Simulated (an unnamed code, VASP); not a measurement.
# TeRh in two plane-wave programs, part 2 of 2

One calculation is typed for both programs; each brings its own data sets and cutoff. How far apart do they land? The cell is taken from a series of VASP runs on this material, whose earlier steps may have relaxed, scaled or displaced it; both programs get it as it stands.

VASP 6.6.1 and the unnamed code.

So far: The starting structure; the unnamed code: relaxation of cell and atoms, r2SCAN with rVV10.

## Step 3: VASP: relaxation of cell and atoms, r2SCAN with rVV10

Level of this step: r2SCAN with rVV10, no spin polarisation; plane waves and PAW (Te, Rh_pv) (VASP).

The same cell, functional, mesh and smearing now go to VASP, with its own data sets and cutoff.

Lines of VASP's logs that name or quote its potential files are left out.

Contents of INCAR:

```
SYSTEM = TeRh
PREC = Accurate
ENCUT = 450
EDIFF = 1E-06
NELM = 100
ISMEAR = 1
SIGMA = 0.15
LREAL = .FALSE.
ALGO = Normal
METAGGA = R2SCAN
LUSE_VDW = .TRUE.
IVDW_NL = 2
BPARAM = 11.95
CPARAM = 0.0093
LASPH = .TRUE.
NBANDS = 27
LORBIT = 11
LWAVE = .FALSE.
LCHARG = .FALSE.
KPAR = 8
IBRION = 2
NSW = 50
ISIF = 3
EDIFFG = -0.006
```

Contents of POSCAR:

```
TeRh
1.0
    4.0295075199      0.0000000000      0.0000000000
   -2.0147537599      3.4896558769      0.0000000000
    0.0000000000      0.0000000000      5.7160432487
Te Rh
2 2
Direct
    0.6666666667      0.3333333333      0.7500000000
    0.3333333333      0.6666666667      0.2500000000
    0.0000000000      0.0000000000      0.5000000000
    0.0000000000      0.0000000000      0.0000000000
```

Contents of KPOINTS:

```
Automatic mesh
0
Gamma
12 12 6
0 0 0
```

Potentials, in the order of the species: Te and Rh_pv (PBE family, release 64).

Run with:

```sh
mpirun -np 8 vasp_std
```

Numbers of over 12 decimals in the logs are rounded to 6 here.

What it wrote:

```text
[banner, memory and clock lines left out]
running    8 mpi-ranks, on    1 nodes
 distrk:  each k-point on    1 cores,    8 groups
 distr:  one band on    1 cores,    1 groups

 POSCAR found type information on POSCAR TeRh
 POSCAR found :  2 types and       4 ions
|                                                                             |
|           W    W    AA    RRRRR   N    N  II  N    N   GGGG   !!!           |
|           W    W   A  A   R    R  NN   N  II  NN   N  G    G  !!!           |
|           W    W  A    A  R    R  N N  N  II  N N  N  G       !!!           |
|           W WW W  AAAAAA  RRRRR   N  N N  II  N  N N  G  GGG   !            |
|           WW  WW  A    A  R   R   N   NN  II  N   NN  G    G                |
|           W    W  A    A  R    R  N    N  II  N    N   GGGG   !!!           |
|                                                                             |
|     For optimal performance we recommend to set                             |
|       NCORE = 2 up to number-of-cores-per-socket                            |
|     NCORE specifies how many cores store one orbital (NPAR=cpu/NCORE).      |
|     This setting can greatly improve the performance of VASP for DFT.       |
|     The default, NCORE=1 might be grossly inefficient on modern             |
|     multi-core architectures or massively parallel machines. Do your        |
|     Unfortunately you need to use the default for GW and RPA                |
|     calculations (for HF NCORE is supported but not extensively tested      |
|     yet).                                                                   |
|                                                                             |

|                                                                             |
|               ----> ADVICE to this user running VASP <----                  |
|                                                                             |
|     You have switched on vdW-DFT.                                           |
|     This routine was written and supplied by Jiri Klimes. We recommend      |
|     that you carefully read and cite the following publications:            |
|       J. Klimes, D.R. Bowler, A. Michelides                                 |
|          J. Phys.: Cond Matt. 22 022201 (2010)                              |
|       J. Klimes, D.R. Bowler, A. Michelides                                 |
|          Phys. Rev. B. 83, 195131 (2011)                                    |
|     and references therein.                                                 |
|                                                                             |

|                                                                             |
|               ----> ADVICE to this user running VASP <----                  |
|                                                                             |
|     You enforced a specific xc type in the INCAR file but a different       |
|     [... a line on the potential file left out ...]
|     I HOPE YOU KNOW WHAT YOU ARE DOING!                                     |
|                                                                             |

 LDA part: xc-table for (None), standard interpolation
 POSCAR, INCAR and KPOINTS ok, starting setup
 FFT: planning ... GRIDC
 FFT: planning ... GRID_SOFT
 FFT: planning ... GRID
 WAVECAR not read
 entering main loop
       N       E                     dE             d eps       ncg     rms          rms(c)
Total rVV10 correction in eV:      0.9466147    50.2306239
Total rVV10 correction in eV:      0.9466147    50.2306239
Total rVV10 correction in eV:      0.9466147    50.2306239
Total rVV10 correction in eV:      0.9466147    50.2306239
Total rVV10 correction in eV:      0.9466147    50.2306239
Total rVV10 correction in eV:      0.9466147    50.2306239
Total rVV10 correction in eV:      0.9466147    50.2306239
Total rVV10 correction in eV:      0.9466147    50.2306239
DAV:   1     0.261425738833E+03    0.26143E+03   -0.22506E+04  4736   0.139E+03
DAV:   2    -0.964197480103E+02   -0.35785E+03   -0.35017E+03  4626   0.388E+02
DAV:   3    -0.110020505073E+03   -0.13601E+02   -0.13341E+02  4834   0.746E+01
DAV:   4    -0.110244671921E+03   -0.22417E+00   -0.22322E+00  4588   0.923E+00
DAV:   5    -0.110249315452E+03   -0.46435E-02   -0.46431E-02  4757   0.140E+00    0.158E+01
Total rVV10 correction in eV:      0.9289491    50.2306218
Total rVV10 correction in eV:      0.9289491    50.2306218
[...]
Total rVV10 correction in eV:      0.9243547    50.2306211
Total rVV10 correction in eV:      0.9243547    50.2306211
Total rVV10 correction in eV:      0.9243547    50.2306211
Total rVV10 correction in eV:      0.9243547    50.2306211
Total rVV10 correction in eV:      0.9243547    50.2306211
Total rVV10 correction in eV:      0.9243547    50.2306211
DAV:   3    -0.995623129457E+02    0.13268E-04   -0.40453E-05  4199   0.547E-02    0.734E-03
Total rVV10 correction in eV:      0.9243672    50.2306211
Total rVV10 correction in eV:      0.9243672    50.2306211
Total rVV10 correction in eV:      0.9243672    50.2306211
Total rVV10 correction in eV:      0.9243672    50.2306211
Total rVV10 correction in eV:      0.9243672    50.2306211
Total rVV10 correction in eV:      0.9243672    50.2306211
[...]
DAV:   2    -0.995623489597E+02    0.11686E-03   -0.19827E-04  4356   0.108E-01    0.325E-02
Total rVV10 correction in eV:      0.9242649    50.2306211
Total rVV10 correction in eV:      0.9242649    50.2306211
Total rVV10 correction in eV:      0.9242649    50.2306211
Total rVV10 correction in eV:      0.9242649    50.2306211
Total rVV10 correction in eV:      0.9242649    50.2306211
Total rVV10 correction in eV:      0.9242649    50.2306211
Total rVV10 correction in eV:      0.9242649    50.2306211
Total rVV10 correction in eV:      0.9242649    50.2306211
DAV:   3    -0.995623321585E+02    0.16801E-04   -0.58061E-05  4707   0.476E-02    0.125E-02
Total rVV10 correction in eV:      0.9242415    50.2306211
Total rVV10 correction in eV:      0.9242415    50.2306211
Total rVV10 correction in eV:      0.9242415    50.2306211
Total rVV10 correction in eV:      0.9242415    50.2306211
Total rVV10 correction in eV:      0.9242415    50.2306211
Total rVV10 correction in eV:      0.9242415    50.2306211
Total rVV10 correction in eV:      0.9242415    50.2306211
Total rVV10 correction in eV:      0.9242415    50.2306211
DAV:   4    -0.995623321836E+02   -0.25127E-07   -0.12139E-05  4368   0.274E-02    0.666E-03
Total rVV10 correction in eV:      0.9242436    50.2306211
Total rVV10 correction in eV:      0.9242436    50.2306211
Total rVV10 correction in eV:      0.9242436    50.2306211
Total rVV10 correction in eV:      0.9242436    50.2306211
Total rVV10 correction in eV:      0.9242436    50.2306211
Total rVV10 correction in eV:      0.9242436    50.2306211
Total rVV10 correction in eV:      0.9242436    50.2306211
Total rVV10 correction in eV:      0.9242436    50.2306211
DAV:   5    -0.995623331087E+02   -0.92508E-06   -0.51913E-07  2121   0.477E-03
Total rVV10 correction in eV:      0.9242480    50.2306211
Total rVV10 correction in eV:      0.9242480    50.2306211
Total rVV10 correction in eV:      0.9242480    50.2306211
Total rVV10 correction in eV:      0.9242480    50.2306211
Total rVV10 correction in eV:      0.9242480    50.2306211
Total rVV10 correction in eV:      0.9242480    50.2306211
Total rVV10 correction in eV:      0.9242480    50.2306211
Total rVV10 correction in eV:      0.9242480    50.2306211
Total rVV10 correction in eV:      0.9242452    50.2306211
Total rVV10 correction in eV:      0.9242452    50.2306211
Total rVV10 correction in eV:      0.9242452    50.2306211
Total rVV10 correction in eV:      0.9242452    50.2306211
Total rVV10 correction in eV:      0.9242452    50.2306211
Total rVV10 correction in eV:      0.9242452    50.2306211
Total rVV10 correction in eV:      0.9242452    50.2306211
Total rVV10 correction in eV:      0.9242452    50.2306211
  11 F= -.99562333E+02 E0= -.99560833E+02  d E =-.197067E-04
 trial-energy change:   -0.000020  1 .order   -0.000016   -0.000026   -0.000006
 step:   1.1142(harm=  1.1142)  dis= 0.00000  next Energy=   -99.562331 (dE=-0.172E-04)
 bond charge predicted
       N       E                     dE             d eps       ncg     rms          rms(c)
Total rVV10 correction in eV:      0.9242409    50.2306211
Total rVV10 correction in eV:      0.9242409    50.2306211
Total rVV10 correction in eV:      0.9242409    50.2306211
Total rVV10 correction in eV:      0.9242409    50.2306211
Total rVV10 correction in eV:      0.9242409    50.2306211
Total rVV10 correction in eV:      0.9242409    50.2306211
Total rVV10 correction in eV:      0.9242409    50.2306211
Total rVV10 correction in eV:      0.9242409    50.2306211
DAV:   1    -0.995623471587E+02   -0.14975E-04   -0.47688E-04  4314   0.153E-01    0.223E-02
Total rVV10 correction in eV:      0.9242125    50.2306210
Total rVV10 correction in eV:      0.9242125    50.2306210
Total rVV10 correction in eV:      0.9242125    50.2306210
Total rVV10 correction in eV:      0.9242125    50.2306210
Total rVV10 correction in eV:      0.9242125    50.2306210
Total rVV10 correction in eV:      0.9242125    50.2306210
Total rVV10 correction in eV:      0.9242125    50.2306210
Total rVV10 correction in eV:      0.9242125    50.2306210
DAV:   2    -0.995623356613E+02    0.11497E-04   -0.18378E-05  4373   0.332E-02    0.986E-03
Total rVV10 correction in eV:      0.9242130    50.2306210
Total rVV10 correction in eV:      0.9242130    50.2306210
Total rVV10 correction in eV:      0.9242130    50.2306210
Total rVV10 correction in eV:      0.9242130    50.2306210
Total rVV10 correction in eV:      0.9242130    50.2306210
Total rVV10 correction in eV:      0.9242130    50.2306210
Total rVV10 correction in eV:      0.9242130    50.2306210
Total rVV10 correction in eV:      0.9242130    50.2306210
DAV:   3    -0.995623343942E+02    0.12671E-05   -0.53516E-06  3919   0.145E-02    0.391E-03
Total rVV10 correction in eV:      0.9242058    50.2306210
Total rVV10 correction in eV:      0.9242058    50.2306210
Total rVV10 correction in eV:      0.9242058    50.2306210
Total rVV10 correction in eV:      0.9242058    50.2306210
Total rVV10 correction in eV:      0.9242058    50.2306210
Total rVV10 correction in eV:      0.9242058    50.2306210
Total rVV10 correction in eV:      0.9242058    50.2306210
Total rVV10 correction in eV:      0.9242058    50.2306210
DAV:   4    -0.995623346561E+02   -0.26189E-06   -0.12129E-06  2109   0.943E-03
Total rVV10 correction in eV:      0.9242088    50.2306210
Total rVV10 correction in eV:      0.9242088    50.2306210
Total rVV10 correction in eV:      0.9242088    50.2306210
Total rVV10 correction in eV:      0.9242088    50.2306210
Total rVV10 correction in eV:      0.9242088    50.2306210
Total rVV10 correction in eV:      0.9242088    50.2306210
Total rVV10 correction in eV:      0.9242088    50.2306210
Total rVV10 correction in eV:      0.9242088    50.2306210
Total rVV10 correction in eV:      0.9242067    50.2306210
Total rVV10 correction in eV:      0.9242067    50.2306210
Total rVV10 correction in eV:      0.9242067    50.2306210
Total rVV10 correction in eV:      0.9242067    50.2306210
Total rVV10 correction in eV:      0.9242067    50.2306210
Total rVV10 correction in eV:      0.9242067    50.2306210
Total rVV10 correction in eV:      0.9242067    50.2306210
Total rVV10 correction in eV:      0.9242067    50.2306210
  12 F= -.99562335E+02 E0= -.99560832E+02  d E =-.212541E-04
 curvature:  -0.71 expect dE=-0.872E-05 dE for cont linesearch -0.256E-08
 trial: gam= 0.10686 g(F)=  0.279E-47 g(S)=  0.123E-04 ort = 0.377E-06 (trialstep = 0.907E+00)
 search vector abs. value=  0.129E-04
 reached required accuracy - stopping structural energy minimisation
```

Parts of OUTCAR (step 3):

```text
ion  position               nearest neighbor table
   1  0.667  0.333  0.750-   3 2.73   4 2.73   3 2.73   4 2.73   3 2.73   4 2.73
   2  0.333  0.667  0.250-   3 2.73   4 2.73   3 2.73   4 2.73   3 2.73   4 2.73
   3  0.000  0.000  0.500-   1 2.73   2 2.73   2 2.73   1 2.73   1 2.73   2 2.73   4 2.86   4 2.86

  LATTYP: Found a hexagonal cell.
 ALAT       =     4.0295075199
 C/A-ratio  =     1.4185463659

 Subroutine GETGRP returns: Found 24 space group operations
 (whereof 12 operations were pure point group operations)

The static configuration has the point symmetry D_3d.
 The point group associated with its full space group is D_6h.

 Found     76 irreducible k-points:

   k-points           NKPTS =     76   k-points in BZ     NKDIM =     76   number of bands    NBANDS=     27

   dimension x,y,z NGX =    28 NGY =   28 NGZ =   40
   dimension x,y,z NGXF=    56 NGYF=   56 NGZF=   80

   ENCUT  =  450.0 eV  33.07 Ry    5.75 a.u.   6.97  6.97  9.89*2*pi/ulx,y,z

   NELECT =      42.0000    total number of electrons

 k-points in reciprocal lattice and weights: Automatic mesh
   0.00000000  0.00000000  0.00000000       0.001
   0.08333333  0.00000000  0.00000000       0.007
   0.16666667  0.00000000  0.00000000       0.007
   0.25000000  0.00000000  0.00000000       0.007
   0.33333333  0.00000000  0.00000000       0.007
   0.41666667  0.00000000  0.00000000       0.007
   0.50000000  0.00000000  0.00000000       0.003
   0.08333333  0.08333333  0.00000000       0.007
   0.16666667  0.08333333  0.00000000       0.014
[...]
0.33333333  0.25000000  0.50000000       0.014
   0.33333333  0.33333333  0.50000000       0.002

 average (electrostatic) potential at core
       1 -90.1768       2 -90.1768       3 -76.9633       4 -76.9633

 E-fermi :  10.2819

 k-point     1 :       0.0000    0.0000    0.0000
  band No.  band energies     occupation
    ...
     16       7.4983      2.00000
     17       8.8400      2.00000
     18       8.8400      2.00000
     19       9.1205      2.00000
     20       9.1205      2.00000
     21      10.5920     -0.01277
     22      11.0948     -0.00000
     23      13.1003     -0.00000
     24      13.3572      0.00000
     25      13.3572      0.00000
    ...

 k-point     2 :       0.0833    0.0000    0.0000
  band No.  band energies     occupation
    ...
     16       7.5384      2.00000
     17       8.7988      2.00000
     18       8.8394      2.00000
     19       8.8776      2.00000
     20       9.1540      2.00000
     21      10.8552     -0.00000
     22      11.0461     -0.00000
     23      12.4811     -0.00000
     24      13.1736     -0.00000
     25      13.9408      0.00000
    ...

 k-point     3 :       0.1667    0.0000    0.0000
  band No.  band energies     occupation
    ...
     16       7.6513      2.00000
     17       8.4864      2.00000
     18       8.7286      2.00000
     19       8.8384      2.00000
     20       9.1291      2.00000
     21      10.8532     -0.00000
     22      11.4294     -0.00000
     23      11.7273     -0.00000
     24      12.9532     -0.00000
     25      14.3852      0.00000
    ...

  Total       -0.0202344     -0.0202344     -0.0142487     -0.0000000      0.0000000     -0.0000000
  in kB       -0.4090740     -0.4090740     -0.2880632     -0.0000000      0.0000000     -0.0000000
  external PRESSURE =      -0.3687370 kB  Pullay stress =       0.0000000 kB

  energy-cutoff  :      450.00
  volume of cell :       79.25
      direct lattice vectors                 reciprocal lattice vectors
     4.013449861 -0.000000000  0.000000000     0.249162201  0.143853864  0.000000000
    -2.006724931  3.475749537 -0.000000000     0.000000000  0.287707727  0.000000000
    -0.000000000 -0.000000000  5.681100903    -0.000000000  0.000000000  0.176022221

 POSITION                                       TOTAL-FORCE (eV/Angst)
 -----------------------------------------------------------------------------------
      2.00672      1.15858      4.26083         0.000000      0.000000      0.000000
     -0.00000      2.31717      1.42028        -0.000000      0.000000      0.000000
     -0.00000     -0.00000      2.84055         0.000000     -0.000000      0.000000
      0.00000      0.00000     -0.00000        -0.000000     -0.000000      0.000000
 -----------------------------------------------------------------------------------
    total drift:                               -0.000000      0.000000      0.000000

  FREE ENERGIE OF THE ION-ELECTRON SYSTEM (eV)
  ---------------------------------------------------
  free  energy   TOTEN  =       -99.5623346561 eV

  energy  without entropy=      -99.5578253691  energy(sigma->0) =      -99.56083156

 reached required accuracy - stopping structural energy minimisation

 total charge
# of ion       s       p       d       tot
------------------------------------------
    1        1.359   1.920   0.111   3.390
    2        1.359   1.920   0.111   3.390
    3        0.324   6.229   7.346  13.898
    4        0.324   6.229   7.346  13.898
--------------------------------------------------
tot          3.366  16.298  14.913  34.576

[... 3 further parts left out ...]
```

CONTCAR:

```
TeRh
   1.00000000000000
     4.0134498614586063   -0.0000000000002307    0.0000000000000000
    -2.0067249306797019    3.4757495367654592   -0.0000000000000000
    -0.0000000000000000   -0.0000000000000000    5.6811009028834452
  Te              Rh
     2     2
Direct
     0.6666666667000030    0.3333333332999970    0.7500000000000000
     0.3333333332999970    0.6666666667000030    0.2500000000000000
     0.0000000000000000    0.0000000000000000    0.5000000000000000
     0.0000000000000000    0.0000000000000000    0.0000000000000000
```

This run has no spin polarisation, so a moment on Rh, if there is one, isn't seen. The run keeps the 24 symmetry operations of its start, so it cannot find a distortion of lower symmetry.

## Step 4: Side by side

Known differences besides the potentials themselves: VASP keeps PBE cores, the unnamed code makes them for the functional; both relaxations stop at a tolerance, which leaves soft axes loose, and VASP keeps its plane-wave basis; the data sets hold 66 valence electrons in the unnamed code (default PAW (the set named soft_2) files) and 42 in VASP; the cutoff is 500 eV in the unnamed code and 450 eV in VASP; the unnamed code adds a Pulay correction to the stress that steers its cell, VASP none. Total energies have different zeros and are not compared.

Both answers:

```
                                         quantity  unnamed  VASP  difference
                                      volume (Å³)   78.96  79.25     -0.37 %
edge a after relaxation, in the typed setting (Å)   4.008  4.013     -0.12 %
edge c after relaxation, in the typed setting (Å)   5.674  5.681     -0.12 %
```

The walks stopped with 0.00 GPa left in the unnamed code and -0.04 GPa in VASP; each walk ends within a tolerance, so the volume difference is uncertain by about these residues over the bulk modulus, most in soft cells.

## Step 5: Results

* difference in volume (relaxation of cell and atoms, r2SCAN with rVV10): -0.37 %

**Reading.** The difference in volume is -0.37 % (relaxation of cell and atoms, r2SCAN with rVV10), within the 1.2 % picked in this series as the mark of a large difference, as far as the stopping tolerances let one tell. How closely two codes agree says nothing of how well the functional describes the real material.

[Lines on the potential files, build, host, timing and source positions are cut from VASP's logs without a mark.]

[Logs are printed without paths, hosts, clocks, repeated set-up lines and the standing remarks that a program may print on its own settings, such as how far it seeks lower states.]

[Hosts, paths, dates, database ids (printed as entryN), source tags and the programs' standing remarks are cut or masked in the printed files.]
